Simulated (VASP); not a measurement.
# Ta2O5 (I4/mmm) in VASP: notebook

Runs on Ta2O5. Level: PBEsol. Tasks: single point.

Program: VASP 6.6.1. These are calculated values, not measurements. Logs are shortened: lines on timing, memory, paths and dates and some standing lists are left out, and cuts for length are marked.

## (1) The cell of the first run

It takes space group I4/mmm (No. 139, tetragonal). Conventional cell: a = 5.634 Å, b = 5.634 Å, c = 9.583 Å, α = 90.00°, β = 90.00°, γ = 90.00°. Within 2.5 Å of Ta (site symmetry 4mm) lie 5 O at 1.88 to 2.06 Å. O (site symmetry 4/mmm) has 2 Ta at 1.88 Å within 2.5 Å. O (site symmetry 2/m) has 2 Ta at 2.06 Å within 2.7 Å.

## (2) Single point, PBEsol (strain +0.0750 x Voigt [1, 1, 0, 0, 0, 0])

Contents of INCAR:

```
  PREC = Accurate
  ENCUT = 520
  EDIFF = 1E-6
  ISMEAR = 0
  SIGMA = 0.05
  LREAL = F
  LASPH = T
  NELM = 60
  ALGO = Normal
  ISIF = 2
  LWAVE = F
  LCHARG = F
  GGA = PS
  NBANDS = 35
```

Contents of KPOINTS:

```
regular mesh
0
Gamma
  8 8 8
```

Contents of POSCAR:

```
Ta2O5
1.0
   -2.8168942747      2.8168942747      4.7914434112
    2.8168942747     -2.8168942747      4.7914434112
    2.8168942747      2.8168942747     -4.7914434112
Ta O
2 5
Direct
    0.1966381746      0.1966381746      0.0000000000
    0.8033618254      0.8033618254      0.0000000000
    0.0000000000      0.0000000000      0.0000000000
    0.5000000000      0.0000000000      0.0000000000
    0.0000000000      0.5000000000      0.0000000000
    0.0000000000      0.0000000000      0.5000000000
    0.5000000000      0.5000000000      0.5000000000
```

Potentials or basis: VASP PAW PBE potentials, release 64 (Ta_pv, O).

Command:

```sh
$ cat potpaw_PBE.64/Ta_pv/POTCAR potpaw_PBE.64/O/POTCAR > POTCAR
$ mpirun -np 1 vasp_std > vasp.out
```

OUTCAR:

```text
PREC = Accurate
   ENCUT = 520
   EDIFF = 1E-6
   ISMEAR = 0
   LREAL = F
   LASPH = T
   NELM = 60
   ISIF = 2
   GGA = PS

 ion  position               nearest neighbor table
   1  0.197  0.197  0.000-   3 1.88   4 2.06   5 2.06   7 2.06   6 2.06
   2  0.803  0.803  0.000-   3 1.88   4 2.06   5 2.06   6 2.06   7 2.06
   3  0.000  0.000  0.000-   1 1.88   2 1.88
   4  0.500  0.000  0.000-   1 2.06   2 2.06
   5  0.000  0.500  0.000-   1 2.06   2 2.06
   6  0.000  0.000  0.500-   1 2.06   2 2.06
   7  0.500  0.500  0.500-   2 2.06   1 2.06

  LATTYP: Found a body centered tetragonal cell.
 ALAT       =     5.6337885494
 C/A-ratio  =     1.7009667186

  Lattice vectors:

 A1 = (  -2.8168942747,   2.8168942747,   4.7914434112)
 A2 = (   2.8168942747,  -2.8168942747,   4.7914434112)
 A3 = (   2.8168942747,   2.8168942747,  -4.7914434112)

Analysis of symmetry for initial positions (statically):
=====================================================================
 Subroutine PRICEL returns:
 Original cell was already a primitive cell.

 Routine SETGRP: Setting up the symmetry group for a
 body centered tetragonal supercell.

 Subroutine GETGRP returns: Found 16 space group operations
 (whereof 16 operations were pure point group operations)
 out of a pool of 16 trial point group operations.

The static configuration has the point symmetry D_4h.

Analysis of symmetry for dynamics (positions and initial velocities):
=====================================================================
 Subroutine PRICEL returns:
 Original cell was already a primitive cell.

 Routine SETGRP: Setting up the symmetry group for a
 body centered tetragonal supercell.

 Subroutine GETGRP returns: Found 16 space group operations
 (whereof 16 operations were pure point group operations)
 out of a pool of 16 trial point group operations.

The dynamic configuration has the point symmetry D_4h.

 Subroutine INISYM returns: Found 16 space group operations
 (whereof 16 operations are pure point group operations),
 and found     1 'primitive' translations

----------------------------------------------------------------------------------------

                                     Primitive cell

  volume of cell :     152.0784

  direct lattice vectors                    reciprocal lattice vectors
    -2.816894275  2.816894275  4.791443411     0.000000000  0.177500450  0.104352688
     2.816894275 -2.816894275  4.791443411     0.177500450  0.000000000  0.104352688
     2.816894275  2.816894275 -4.791443411     0.177500450  0.177500450  0.000000000

  length of vectors
     6.231189026  6.231189026  6.231189026     0.205902630  0.205902630  0.251023543

  position of ions in fractional coordinates (direct lattice)
     0.196638175  0.196638175  0.000000000
     0.803361825  0.803361825  0.000000000
     0.000000000  0.000000000  0.000000000
     0.500000000  0.000000000  0.000000000
     0.000000000  0.500000000  0.000000000
     1.000000000  1.000000000  0.500000000
     0.500000000  0.500000000  0.500000000

  ion indices of the primitive-cell ions
   primitive index   ion index
                 1           1
                 2           2
                 3           3
                 4           4
                 5           5
                 6           6
                 7           7

----------------------------------------------------------------------------------------

 KPOINTS: regular mesh

Automatic generation of k-mesh.
 Grid dimensions read from file:
 generate k-points for:    8    8    8

 Generating k-lattice:

  Cartesian coordinates                     Fractional coordinates (reciprocal lattice)
     0.000000000  0.022187556  0.013044086     0.125000000  0.000000000 -0.000000000
     0.022187556  0.000000000  0.013044086     0.000000000  0.125000000 -0.000000000
     0.022187556  0.022187556  0.000000000     0.000000000  0.000000000  0.125000000

  Length of vectors
     0.025737829  0.025737829  0.031377943

  Shift w.r.t. Gamma in fractional coordinates (k-lattice)
     0.000000000  0.000000000  0.000000000

 Subroutine IBZKPT returns following result:
 ===========================================

 Found     59 irreducible k-points:

 Following reciprocal coordinates:
            Coordinates               Weight
  0.000000  0.000000  0.000000      1.000000
  0.125000  0.000000  0.000000      8.000000
  0.250000  0.000000  0.000000      8.000000
  0.375000 -0.000000  0.000000      8.000000
  0.500000  0.000000  0.000000      4.000000
  0.125000  0.125000  0.000000      8.000000
[... 16 lines left out ...]
  0.250000  0.125000  0.125000     16.000000
  0.375000  0.125000  0.125000      8.000000
 [... further k-points ...]
   k-points           NKPTS =     59   k-points in BZ     NKDIM =     59   number of bands    NBANDS=     35
   number of dos      NEDOS =    301   number of ions     NIONS =      7
   total plane-waves  NPLWV = 110592
   dimension x,y,z NGX =    48 NGY =   48 NGZ =   48
   dimension x,y,z NGXF=    96 NGYF=   96 NGZF=   96
   ions per type =               2   5
   NGX,Y,Z   is equivalent  to a cutoff of  12.81, 12.81, 12.81 a.u.
   NGXF,Y,Z  is equivalent  to a cutoff of  25.61, 25.61, 25.61 a.u.
 SYSTEM =  unknown system
   PREC   = accura    normal or accurate (medium, high low for compatibility)
   ISTART =      0    job   : 0-new  1-cont  2-samecut
   ICHARG =      2    charge: 1-file 2-atom 10-const
   ISPIN  =      1    spin polarized calculation?
   LNONCOLLINEAR =      F non collinear calculations
   LSORBIT =      F    spin-orbit coupling
   LASPH  =      T    aspherical Exc in radial PAW
   ENCUT  =  520.0 eV  38.22 Ry    6.18 a.u.  11.59 11.59 11.59*2*pi/ulx,y,z
   NELM   =     60;   NELMIN=  2; NELMDL= -5     # of ELM steps
   EDIFF  = 0.1E-05   stopping-criterion for ELM
   LREAL  =      F    real-space projection
   EDIFFG = 0.1E-04   stopping-criterion for IOM
   NSW    =      0    number of steps for IOM
   IBRION =     -1    ionic relax: 0-MD 1-quasi-New 2-CG
   NFREE  =      0    steps in history (QN), initial steepest desc. (CG)
   ISIF   =      2    stress and relaxation
   ISYM   =      2    0-nonsym 1-usesym 2-fastsym
   POTIM  = 0.5000    time-step for ionic-motion
   TEBEG  =    0.0;   TEEND  =   0.0 temperature during run
   PSTRESS=    0.0 pullay stress
   NELECT =      52.0000    total number of electrons
   NUPDOWN=      -1.0000    fix difference up-down
   EMIN   =  10.00;   EMAX   =-10.00  energy-range for DOS
   EFERMI =   0.00;   METHOD = LEGACY
   ISMEAR =     0;   SIGMA  =   0.05  broadening in eV -4-tet -1-fermi 0-gaus
   EFERMI_NEDOS =   21; number of points for ismear=-14 and -15
   IALGO  =     38    algorithm
   IMIX   =      4    mixing-type and parameters
     AMIX     =   0.40;   BMIX     =  1.00
     AMIX_MAG =   1.60;   BMIX_MAG =  1.00
  volume/ion in A,a.u.               =      21.73       146.61
  Fermi-wavevector in a.u.,A,eV,Ry     =   1.144775  2.163311 17.830568  1.310510
  Thomas-Fermi vector in A             =   2.281466
   LORBIT       =      0    0 simple, 1 ext, 2 COOP (PROOUT), +10 PAW based schemes
   GGA     = PS    functional components
   LHFCALC =     F    Hartree Fock is set to
   AEXX    =    0.0000 exact exchange contribution
   IVDW    =     0    specifies the selected vdW correction
   LEPSILON=     F    determine dielectric tensor
   LRPA    =     F    only Hartree local field effects (RPA)
 non-spin polarized calculation
 Gauss-broadening in eV      SIGMA  =   0.05
  energy-cutoff  :      520.00
  volume of cell :      152.08
 maximum number of plane-waves:      4145
 NGX is ok and might be reduce to    48
   NGX = 23   NGY = 23   NGZ = 23

 number of electron      52.0000022 magnetization

 Free energy of the ion-electron system (eV)
  ---------------------------------------------------
  ext. energy  EPLUGINS =         0.00000000
  ---------------------------------------------------
  free energy    TOTEN  =       -68.33227752 eV

  energy without entropy =      -68.33227752  energy(sigma->0) =      -68.33227752

 E-fermi :  -0.6662     XC(G=0):  -7.6588

 val. band max:       -0.9902917275   @ k =   0.0000   0.0000   0.0000
 cond. band min:       0.3001208891   @ k =   0.0000   0.0000   0.0000
 fundamental gap:      1.2904126166
 Fermi energy:        -0.6661752685

 k-point     1 :       0.0000    0.0000    0.0000
  band No.  band energies     occupation
      1     -36.9476      2.00000
      2     -36.8494      2.00000
      3     -36.4844      2.00000
      4     -36.4844      2.00000
      5     -36.4420      2.00000
      6     -36.4420      2.00000
[... 27 lines left out ...]
     34       4.2722      0.00000
     35       4.2722      0.00000

 k-point     2 :       0.1250    0.0000    0.0000
  band No.  band energies     occupation
      1     -36.9475      2.00000
      2     -36.8496      2.00000
      3     -36.4828      2.00000
      4     -36.4828      2.00000
      5     -36.4436      2.00000
      6     -36.4436      2.00000
[... 27 lines left out ...]
     34       4.1417      0.00000
     35       4.2275      0.00000

 k-point     3 :       0.2500    0.0000    0.0000
  band No.  band energies     occupation
      1     -36.9471      2.00000
      2     -36.8501      2.00000
      3     -36.4782      2.00000
      4     -36.4782      2.00000
      5     -36.4482      2.00000
      6     -36.4481      2.00000
[... 27 lines left out ...]
     34       3.8083      0.00000
     35       4.4707      0.00000
[... 723 lines left out ...]
 k-point    23 :       0.2500    0.1250    0.1250
  band No.  band energies     occupation
      1     -36.9465      2.00000
      2     -36.8507      2.00000
      3     -36.4852      2.00000
      4     -36.4742      2.00000
      5     -36.4522      2.00000
      6     -36.4413      2.00000
[... 27 lines left out ...]
     34       4.0117      0.00000
     35       4.1887      0.00000

 k-point    24 :       0.3750    0.1250    0.1250
  band No.  band energies     occupation
      1     -36.9464      2.00000
      2     -36.8508      2.00000
      3     -36.4811      2.00000
      4     -36.4811      2.00000
      5     -36.4454      2.00000
      6     -36.4454      2.00000
[... 27 lines left out ...]
     34       3.9053      0.00000
     35       4.7380      0.00000

 [... further k-points ...]
[... 5 lines left out ...]
  --------------------------------------------------------------------------------------
  -------------------------------------------------------------------------------------
  Total      -23.2590733    -23.2590733     -4.5616435      0.0000000     -0.0000000      0.0000000
  in kB     -245.0391864   -245.0391864    -48.0578655      0.0000000     -0.0000000      0.0000000
  external PRESSURE =    -179.3787461 kB  Pullay stress =       0.0000000 kB

 VOLUME and BASIS-vectors are now :
 -----------------------------------------------------------------------------
  energy-cutoff  :      520.00
  volume of cell :      152.08
      direct lattice vectors                 reciprocal lattice vectors
    -2.816894275  2.816894275  4.791443411     0.000000000  0.177500450  0.104352688
     2.816894275 -2.816894275  4.791443411     0.177500450  0.000000000  0.104352688
     2.816894275  2.816894275 -4.791443411     0.177500450  0.177500450  0.000000000

 POSITION                                       TOTAL-FORCE (eV/Angst)
 -----------------------------------------------------------------------------------
      0.00000      0.00000      1.88436         0.000000      0.000000      2.670313
      0.00000      0.00000      7.69853        -0.000000     -0.000000     -2.670313
      0.00000      0.00000      0.00000         0.000000      0.000000      0.000000
     -1.40845      1.40845      2.39572         0.000000      0.000000      0.000000
      1.40845     -1.40845      2.39572         0.000000      0.000000      0.000000
      1.40845      1.40845     -2.39572         0.000000      0.000000      0.000000
      1.40845      1.40845      2.39572         0.000000      0.000000      0.000000
 -----------------------------------------------------------------------------------
    total drift:                                0.000000      0.000000     -0.000000

  FREE ENERGIE OF THE ION-ELECTRON SYSTEM (eV)
  ---------------------------------------------------
  free  energy   TOTEN  =       -68.3322775246 eV

  energy  without entropy=      -68.3322775246  energy(sigma->0) =      -68.33227752
```

Wall time 5.3 min (1 thread of Intel Xeon Platinum 8488C (Sapphire Rapids), shared host); peak memory 0.46 GiB.

What came out:

```
Free energy            : -68.3323 eV
Pressure               : -17.9 GPa
Largest force          : 2.670 eV/Å
Band gap on the k mesh : 1.29 eV, direct
```

Forces in eV/Å, atoms in the order of the input:
```
Ta   0.000  0.000  2.670
Ta   0.000  0.000 -2.670
O    0.000  0.000  0.000
O    0.000  0.000  0.000
O    0.000  0.000  0.000
O    0.000  0.000  0.000
O    0.000  0.000  0.000
```

Stress tensor (GPa, compression positive):
```
-24.50   0.00   0.00
  0.00 -24.50   0.00
  0.00   0.00  -4.81
```

Levels at points of the mesh, in eV from the valence-band top:
| k point | band 22 | band 23 | band 24 | band 25 | band 26 | band 27 | band 28 | band 29 | band 30 | band 31 |
| --- | --- | --- | --- | --- | --- | --- | --- | --- | --- | --- |
| (0.00, 0.00, 0.00) | -1.74 | -1.15 | -0.93 | -0.93 | 0.00 | 1.29 | 1.36 | 1.36 | 2.39 | 3.83 |
| (0.50, 0.00, 0.00) | -2.25 | -2.19 | -1.69 | -0.64 | -0.62 | 2.25 | 2.71 | 3.21 | 3.22 | 3.85 |
| (0.50, 0.50, 0.00) | -2.05 | -1.90 | -1.78 | -1.70 | -1.68 | 1.43 | 3.28 | 3.29 | 3.59 | 3.66 |
| (0.50, 0.50, 0.50) | -2.06 | -1.21 | -0.97 | -0.97 | 0.00 | 1.39 | 3.18 | 3.18 | 3.78 | 3.78 |

Caveat: the cell differs from its parent crystal (strain +0.0750 x Voigt [1, 1, 0, 0, 0, 0]); the PAW data sets were made with another functional, which shifts forces and pressure a little; spin-orbit coupling is left out, which moves the levels of the heavy elements.

## (3) Single point, PBEsol (strain +0.0875 x Voigt [1, 1, 0, 0, 0, 0])

Contents of INCAR:

```
PREC = Accurate
ENCUT = 520
EDIFF = 1E-6
ISMEAR = 0
SIGMA = 0.05
LREAL = False
LASPH = True
NELM = 60
ALGO = Normal
ISIF = 2
LWAVE = False
LCHARG = False
GGA = PS
NBANDS = 35
```

KPOINTS is that of step 2.

Changes to POSCAR since step 2:

```diff
@@ -2,5 +2,5 @@
 1.0
-   -2.8168942747      2.8168942747      4.7914434112
-    2.8168942747     -2.8168942747      4.7914434112
-    2.8168942747      2.8168942747     -4.7914434112
+   -2.8496488593      2.8496488593      4.7914434112
+    2.8496488593     -2.8496488593      4.7914434112
+    2.8496488593      2.8496488593     -4.7914434112
 Ta O
```

Potentials or basis: VASP PAW PBE potentials, release 64 (Ta_pv, O).

Command:

```sh
$ cat potpaw_PBE.64/Ta_pv/POTCAR potpaw_PBE.64/O/POTCAR > POTCAR
$ mpirun -np 1 vasp_std > vasp.out
```

Run time: 2.8 min. Hardware: 1 thread of Intel Xeon Platinum 8481C at 2.70GHz (Sapphire Rapids), shared host; peak memory 0.47 GiB.

Results (log left out):

```yaml
Free_energy: -67.7641 eV
Pressure: -19.7 GPa
Largest_force: 2.885 eV/Å
Band_gap_on_the_k_mesh: 1.24 eV, direct
```

Forces on the atoms (eV/Å):
```
Ta   0.000  0.000  2.885
Ta   0.000  0.000 -2.885
O    0.000  0.000  0.000
O    0.000  0.000  0.000
O    0.000  0.000  0.000
O    0.000  0.000  0.000
O    0.000  0.000  0.000
```

Stress tensor (GPa, compression positive):
```
-26.86   0.00   0.00
  0.00 -26.86   0.00
  0.00   0.00  -5.25
```

Levels at points of the mesh, in eV from the valence-band top:
| k point | band 23 | band 24 | band 25 | band 26 | band 27 | band 28 | band 29 | band 30 |
| --- | --- | --- | --- | --- | --- | --- | --- | --- |
| (0.00, 0.00, 0.00) | -1.10 | -0.89 | -0.89 | 0.00 | 1.24 | 1.27 | 1.27 | 2.34 |
| (0.50, 0.00, 0.00) | -2.10 | -1.62 | -0.61 | -0.60 | 2.13 | 2.57 | 3.08 | 3.09 |
| (0.50, 0.50, 0.00) | -1.82 | -1.73 | -1.62 | -1.60 | 1.34 | 3.17 | 3.19 | 3.43 |
| (0.50, 0.50, 0.50) | -1.16 | -0.92 | -0.92 | 0.00 | 1.33 | 3.09 | 3.09 | 3.59 |

Caveat: the cell differs from its parent crystal (strain +0.0875 x Voigt [1, 1, 0, 0, 0, 0]); the PAW data sets were made with another functional, which shifts forces and pressure a little; spin-orbit coupling is left out, which moves the levels of the heavy elements. A k mesh can miss the band edges.

## (4) Single point, PBEsol (strain +0.1000 x Voigt [1, 1, 0, 0, 0, 0])

Contents of INCAR:

```
SYSTEM = Ta2O5
ALGO = Normal ; EDIFF = 1E-7
ENCUT = 520 ; GGA = PS
ISIF = 2 ; ISMEAR = 0
LASPH = .True. ; LCHARG = .False.
LREAL = .False. ; LWAVE = .False.
NBANDS = 35 ; NELM = 100
PREC = Accurate ; SIGMA = 0.05
```

Contents of KPOINTS:

```
k-points
0
Gamma
  8 8 8
  0 0 0
```

Changes to POSCAR since step 3:

```diff
@@ -2,5 +2,5 @@
 1.0
-   -2.8496488593      2.8496488593      4.7914434112
-    2.8496488593     -2.8496488593      4.7914434112
-    2.8496488593      2.8496488593     -4.7914434112
+   -2.8824034439      2.8824034439      4.7914434112
+    2.8824034439     -2.8824034439      4.7914434112
+    2.8824034439      2.8824034439     -4.7914434112
 Ta O
```

Command:

```sh
$ cat potpaw_PBE.64/Ta_pv/POTCAR potpaw_PBE.64/O/POTCAR > POTCAR
$ mpirun -np 1 vasp_std > vasp.out
```

Wall time 3.1 min (1 thread of Intel Xeon Platinum 8481C at 2.70GHz (Sapphire Rapids), shared host); peak memory 0.48 GiB.

The run converged. Its results:

```
Free energy            : -67.1410 eV
Pressure               : -21.1 GPa
Largest force          : 3.055 eV/Å
Band gap on the k mesh : 1.18 eV, direct
```

Forces on the atoms (eV/Å):
```
Ta   0.000  0.000  3.055
Ta   0.000  0.000 -3.055
O    0.000  0.000  0.000
O    0.000  0.000  0.000
O    0.000  0.000  0.000
O    0.000  0.000  0.000
O    0.000  0.000  0.000
```

Stress tensor (GPa, compression positive):
```
-28.81   0.00   0.00
  0.00 -28.81   0.00
  0.00   0.00  -5.61
```

Levels at points of the mesh, in eV from the valence-band top:
```tsv
k point	band 24	band 25	band 26	band 27	band 28	band 29
(0.00, 0.00, 0.00)	-0.86	-0.86	0.00	1.18	1.19	1.19
(0.50, 0.00, 0.00)	-1.56	-0.58	-0.57	2.02	2.43	2.95
(0.50, 0.50, 0.00)	-1.68	-1.55	-1.53	1.26	3.06	3.10
(0.50, 0.50, 0.50)	-0.88	-0.88	0.00	1.28	3.00	3.00
```

Caveat: the cell differs from its parent crystal (strain +0.1000 x Voigt [1, 1, 0, 0, 0, 0]); the PAW data sets were made with another functional, which shifts forces and pressure a little; spin-orbit coupling is left out, which moves the levels of the heavy elements.

## (5) The runs side by side

| cell | gap on the mesh (eV) | pressure (GPa) | largest force (eV/Å) |
| --- | --- | --- | --- |
| a = 6.231 Å, angles 126.2, 126.2, 79.5°, 7 atoms | 1.29 | -17.9 | 2.67 |
| a = 6.261 Å, angles 125.9, 125.9, 80.1°, 7 atoms | 1.24 | -19.7 | 2.89 |
| a = 6.291 Å, angles 125.5, 125.5, 80.8°, 7 atoms | 1.18 | -21.1 | 3.05 |

Alike in all rows: task single point; level PBEsol; potentials or basis VASP PAW PBE potentials, release 64 (Ta_pv, O); no spin polarisation; k mesh 8 × 8 × 8; cutoff (eV) 520; smearing gaussian 0.05 eV.

Caveats: the PAW data sets were made with another functional, which shifts forces and pressure a little; spin-orbit coupling is left out, which moves the levels of the heavy elements.

Total energies depend on the potentials used, so only differences within one code and one set of settings carry meaning.
